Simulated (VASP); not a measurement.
# TiH2 (P1) in VASP: relaxation of the atoms with LDA

Aim: the relaxation of the atoms of TiH2 with LDA.

Everything below comes from runs of VASP 6.6.1. Logs are shortened: lines on timing, memory, paths and dates and some standing lists are left out, and cuts for length are marked.

## (1) The cell of the first run

The typed cell holds 3 atoms: a = 3.106 Å, b = 3.106 Å, c = 3.106 Å, α = 118.15°, β = 118.15°, γ = 93.24°.

## (2) Relaxation of the atoms, LDA (atoms moved at random)

INCAR reads:

```
SYSTEM = TiH2
ALGO = Normal
EDIFF = 1E-6
EDIFFG = -0.01
ENCUT = 520
GGA = CA
IBRION = 2
ISIF = 2
ISMEAR = 0
LASPH = .True.
LCHARG = .False.
LREAL = .False.
LWAVE = .False.
NELM = 60
NSW = 60
PREC = Accurate
SIGMA = 0.1
```

KPOINTS reads:

```
k-points
0
Gamma
  12 12 12
  0 0 0
```

POSCAR reads:

```
TiH2
1.0
   -1.5965000000      1.5965000000      2.1335000000
    1.5965000000     -1.5965000000      2.1335000000
    1.5965000000      1.5965000000     -2.1335000000
Ti H
1 2
Direct
    0.0175770000     -0.0240330000      0.0041110000
    0.2831080000      0.7673200000      0.4750010000
    0.7533430000      0.2516810000      0.4668960000
```

Potentials or basis: VASP PAW LDA potentials, release 64 (Ti_sv, H).

The run is started by

```console
$ cat potpaw_LDA.64/Ti_sv/POTCAR potpaw_LDA.64/H/POTCAR > POTCAR
$ mpirun -np 1 vasp_std > vasp.out
```

OUTCAR:

```text
SYSTEM = TiH2
   EDIFF = 1E-6
   EDIFFG = -0.01
   ENCUT = 520
   GGA = CA
   IBRION = 2
   ISIF = 2
   ISMEAR = 0
   LASPH = .True.
   LREAL = .False.
   NELM = 60
   NSW = 60
   PREC = Accurate

 ion  position               nearest neighbor table
   1  0.018  0.976  0.004-   2 1.75   3 1.86   3 1.87   3 1.88   2 1.90
   2  0.283  0.767  0.475-   1 1.75   1 1.90
   3  0.753  0.252  0.467-   1 1.86   1 1.87   1 1.88

  LATTYP: Found a body centered tetragonal cell.
 ALAT       =     3.1930000000
 C/A-ratio  =     1.3363607892

  Lattice vectors:

 A1 = (  -1.5965000000,   1.5965000000,   2.1335000000)
 A2 = (   1.5965000000,  -1.5965000000,   2.1335000000)
 A3 = (   1.5965000000,   1.5965000000,  -2.1335000000)

Analysis of symmetry for initial positions (statically):
=====================================================================
 Subroutine PRICEL returns:
 Original cell was already a primitive cell.

 Routine SETGRP: Setting up the symmetry group for a
 body centered tetragonal supercell.

 Subroutine GETGRP returns: Found  1 space group operations
 (whereof  1 operations were pure point group operations)
 out of a pool of 16 trial point group operations.

The static configuration has the point symmetry C_1 .

Analysis of symmetry for dynamics (positions and initial velocities):
=====================================================================
 Subroutine PRICEL returns:
 Original cell was already a primitive cell.

 Routine SETGRP: Setting up the symmetry group for a
 body centered tetragonal supercell.

 Subroutine GETGRP returns: Found  1 space group operations
 (whereof  1 operations were pure point group operations)
 out of a pool of 16 trial point group operations.

The dynamic configuration has the point symmetry C_1 .

 Subroutine INISYM returns: Found  1 space group operations
 (whereof  1 operations are pure point group operations),
 and found     1 'primitive' translations

----------------------------------------------------------------------------------------

                                     Primitive cell

  volume of cell :      21.7516

  direct lattice vectors                    reciprocal lattice vectors
    -1.596500000  1.596500000  2.133500000     0.000000000  0.313185092  0.234356691
     1.596500000 -1.596500000  2.133500000     0.313185092  0.000000000  0.234356691
     1.596500000  1.596500000 -2.133500000     0.313185092  0.313185092  0.000000000

  length of vectors
[... 113 lines left out ...]
   LEPSILON=     F    determine dielectric tensor
   LRPA    =     F    only Hartree local field effects (RPA)
 conjugate gradient relaxation of ions
 non-spin polarized calculation
 Gauss-broadening in eV      SIGMA  =   0.10
  energy-cutoff  :      520.00
  volume of cell :       21.75
 maximum number of plane-waves:       598
   NGX = 11   NGY = 11   NGZ = 11

--------------------------------------- Ionic step        1  -------------------------------------------

 number of electron      14.0000000 magnetization

 Free energy of the ion-electron system (eV)
  ---------------------------------------------------
  ext. energy  EPLUGINS =         0.00000000
  ---------------------------------------------------
  free energy    TOTEN  =       -17.17505395 eV

  energy without entropy =      -17.16783590  energy(sigma->0) =      -17.17144493

------------------------ aborting loop because EDIFF is reached ----------------------------------------

  FORCE on cell =-STRESS in cart. coord.  units (eV):
  Direction    XX          YY          ZZ          XY          YZ          ZX
  --------------------------------------------------------------------------------------
  -------------------------------------------------------------------------------------
  Total       -1.3119315     -0.4170757     -1.0003146     -0.0005899     -0.3563265      0.0279325
  in kB      -96.6342869    -30.7209744    -73.6812032     -0.0434517    -26.2463085      2.0574544
  external PRESSURE =     -67.0121548 kB  Pullay stress =       0.0000000 kB
[... 92 lines left out ...]
  FREE ENERGIE OF THE ION-ELECTRON SYSTEM (eV)
  ---------------------------------------------------
  free  energy   TOTEN  =       -17.3215649783 eV

  energy  without entropy=      -17.3150025296  energy(sigma->0) =      -17.31828375

[... ionic steps 4 to 7 ...]

--------------------------------------- Ionic step        8  -------------------------------------------

 number of electron      14.0000000 magnetization

------------------------ aborting loop because EDIFF is reached ----------------------------------------
[... 69 lines left out ...]
--------------------------------------- Ionic step       10  -------------------------------------------

 number of electron      14.0000000 magnetization

 Free energy of the ion-electron system (eV)
  ---------------------------------------------------
  ext. energy  EPLUGINS =         0.00000000
  ---------------------------------------------------
  free energy    TOTEN  =       -17.32874184 eV

  energy without entropy =      -17.32221042  energy(sigma->0) =      -17.32547613

 E-fermi :   7.4606     XC(G=0): -11.8229

 val. band max:        7.4595882094   @ k =  -0.0833   0.0833   0.0000
 cond. band min:       7.4721130796   @ k =  -0.0833   0.1667  -0.1667
 fundamental gap:      0.0125248702
 Fermi energy:         7.4605757639

 k-point     1 :       0.0000    0.0000    0.0000
  band No.  band energies     occupation
      1     -49.0438      2.00000
      2     -25.5100      2.00000
      3     -25.5099      2.00000
      4     -25.4855      2.00000
      5      -2.8938      2.00000
      6       7.1084      2.00000
      7       7.1090      2.00000
      8       7.3651      1.82313
      9       8.3073      0.00000
     10       8.7509      0.00000
     11       9.1440      0.00000
[... 309 lines left out ...]
 k-point    24 :      -0.0000    0.5000    0.5000
  band No.  band energies     occupation
      1     -48.9835      2.00000
      2     -25.9072      2.00000
      3     -25.5750      2.00000
      4     -25.5312      2.00000
      5       0.3158      2.00000
      6       2.5028      2.00000
      7       7.1006      2.00000
      8       7.5226      0.38075
      9       9.6414      0.00000
     10       9.8465      0.00000
     11      12.2458      0.00000

 [... further k-points ...]
[... 5 lines left out ...]
  --------------------------------------------------------------------------------------
  -------------------------------------------------------------------------------------
  Total       -1.1744971     -1.1851695     -1.1937271      0.0000147      0.0029365      0.0010311
  in kB      -86.5111425    -87.2972484    -87.9275878      0.0010822      0.2162972      0.0759507
  external PRESSURE =     -87.2453262 kB  Pullay stress =       0.0000000 kB
[... 18 lines left out ...]
  FREE ENERGIE OF THE ION-ELECTRON SYSTEM (eV)
  ---------------------------------------------------
  free  energy   TOTEN  =       -17.3287418439 eV

  energy  without entropy=      -17.3222104173  energy(sigma->0) =      -17.32547613

 reached required accuracy - stopping structural energy minimisation
```

OSZICAR:

```text
N       E                     dE             d eps       ncg     rms          rms(c)
DAV:   1     0.854914433999E+02    0.85491E+02   -0.73112E+03 19096   0.148E+03
DAV:   2    -0.142227301755E+02   -0.99714E+02   -0.97168E+02 19371   0.346E+02
DAV:   3    -0.195062641843E+02   -0.52835E+01   -0.52046E+01 29207   0.802E+01
[... 60 lines left out ...]
DAV:   2    -0.173287305166E+02   -0.47717E-06   -0.53926E-06 19329   0.288E-02
   9 F= -.17328731E+02 E0= -.17325465E+02  d E =-.771475E-03
       N       E                     dE             d eps       ncg     rms          rms(c)
DAV:   1    -0.173287389866E+02   -0.89472E-05   -0.95930E-04 24087   0.756E-01    0.662E-03
DAV:   2    -0.173287420408E+02   -0.30541E-05   -0.40223E-05 19540   0.810E-02    0.382E-03
DAV:   3    -0.173287418439E+02    0.19692E-06   -0.85062E-07 15320   0.103E-02
  10 F= -.17328742E+02 E0= -.17325476E+02  d E =-.113273E-04
```

CONTCAR:

```text
TiH2
   1.00000000000000
    -1.5965000000000000    1.5965000000000000    2.1335000000000002
     1.5965000000000000   -1.5965000000000000    2.1335000000000002
     1.5965000000000000    1.5965000000000000   -2.1335000000000002
  Ti              H
     1     2
Direct
     0.0179637667777577    0.9982760547310298    0.9819995829044154
     0.2679804369159744    0.7481461449757217    0.4820753302949267
     0.7680837963062702    0.2485458002932413    0.4819330868006571

  0.00000000E+00  0.00000000E+00  0.00000000E+00
  0.00000000E+00  0.00000000E+00  0.00000000E+00
  0.00000000E+00  0.00000000E+00  0.00000000E+00
```

It took 11 min on 1 thread of Intel Xeon 8259CL, shared host; peak memory 0.35 GiB.

What came out:

| Quantity | Value |
| --- | --- |
| Free energy | -17.3287 eV |
| Energy gained by relaxing | 51.2 meV/atom |
| Ionic steps | 10 |
| Pressure after relaxing | -8.7 GPa |
| Largest force after relaxing | 0.006 eV/Å |
| Band gap on the k mesh | zero (bands 7 and 8 overlap by 0.46 eV) |

Forces in eV/Å, atoms in the order of the input:
```
Ti   0.000  0.000  0.003
H    0.001 -0.002  0.003
H   -0.001  0.002 -0.006
```

Step by step:
```
step  energy change (eV)  largest force (eV/Å)  pressure (GPa)
   1              0.0000                1.6422           -6.70
   2             -0.1312                0.5009           -8.44
   3             -0.1465                0.2541           -8.65
   4             -0.1465                0.2533           -8.64
   5             -0.1507                0.1460           -8.69
   6             -0.1529                0.1002           -8.72
   7             -0.1536                0.0194           -8.72
   8             -0.1537                0.0118           -8.72
   9             -0.1537                0.0122           -8.72
  10             -0.1537                0.0063           -8.72
```

Final structure:
```
Ti H
1.0
    -1.59650    1.59650    2.13350
     1.59650   -1.59650    2.13350
     1.59650    1.59650   -2.13350
Ti H
1 2
Cartesian
  3.1328 0.0027 0.0731
  1.5362 0.0030 1.1394
  -0.0600 1.5988 1.1408
```

Caveat: the cell differs from its parent crystal (atoms moved at random).
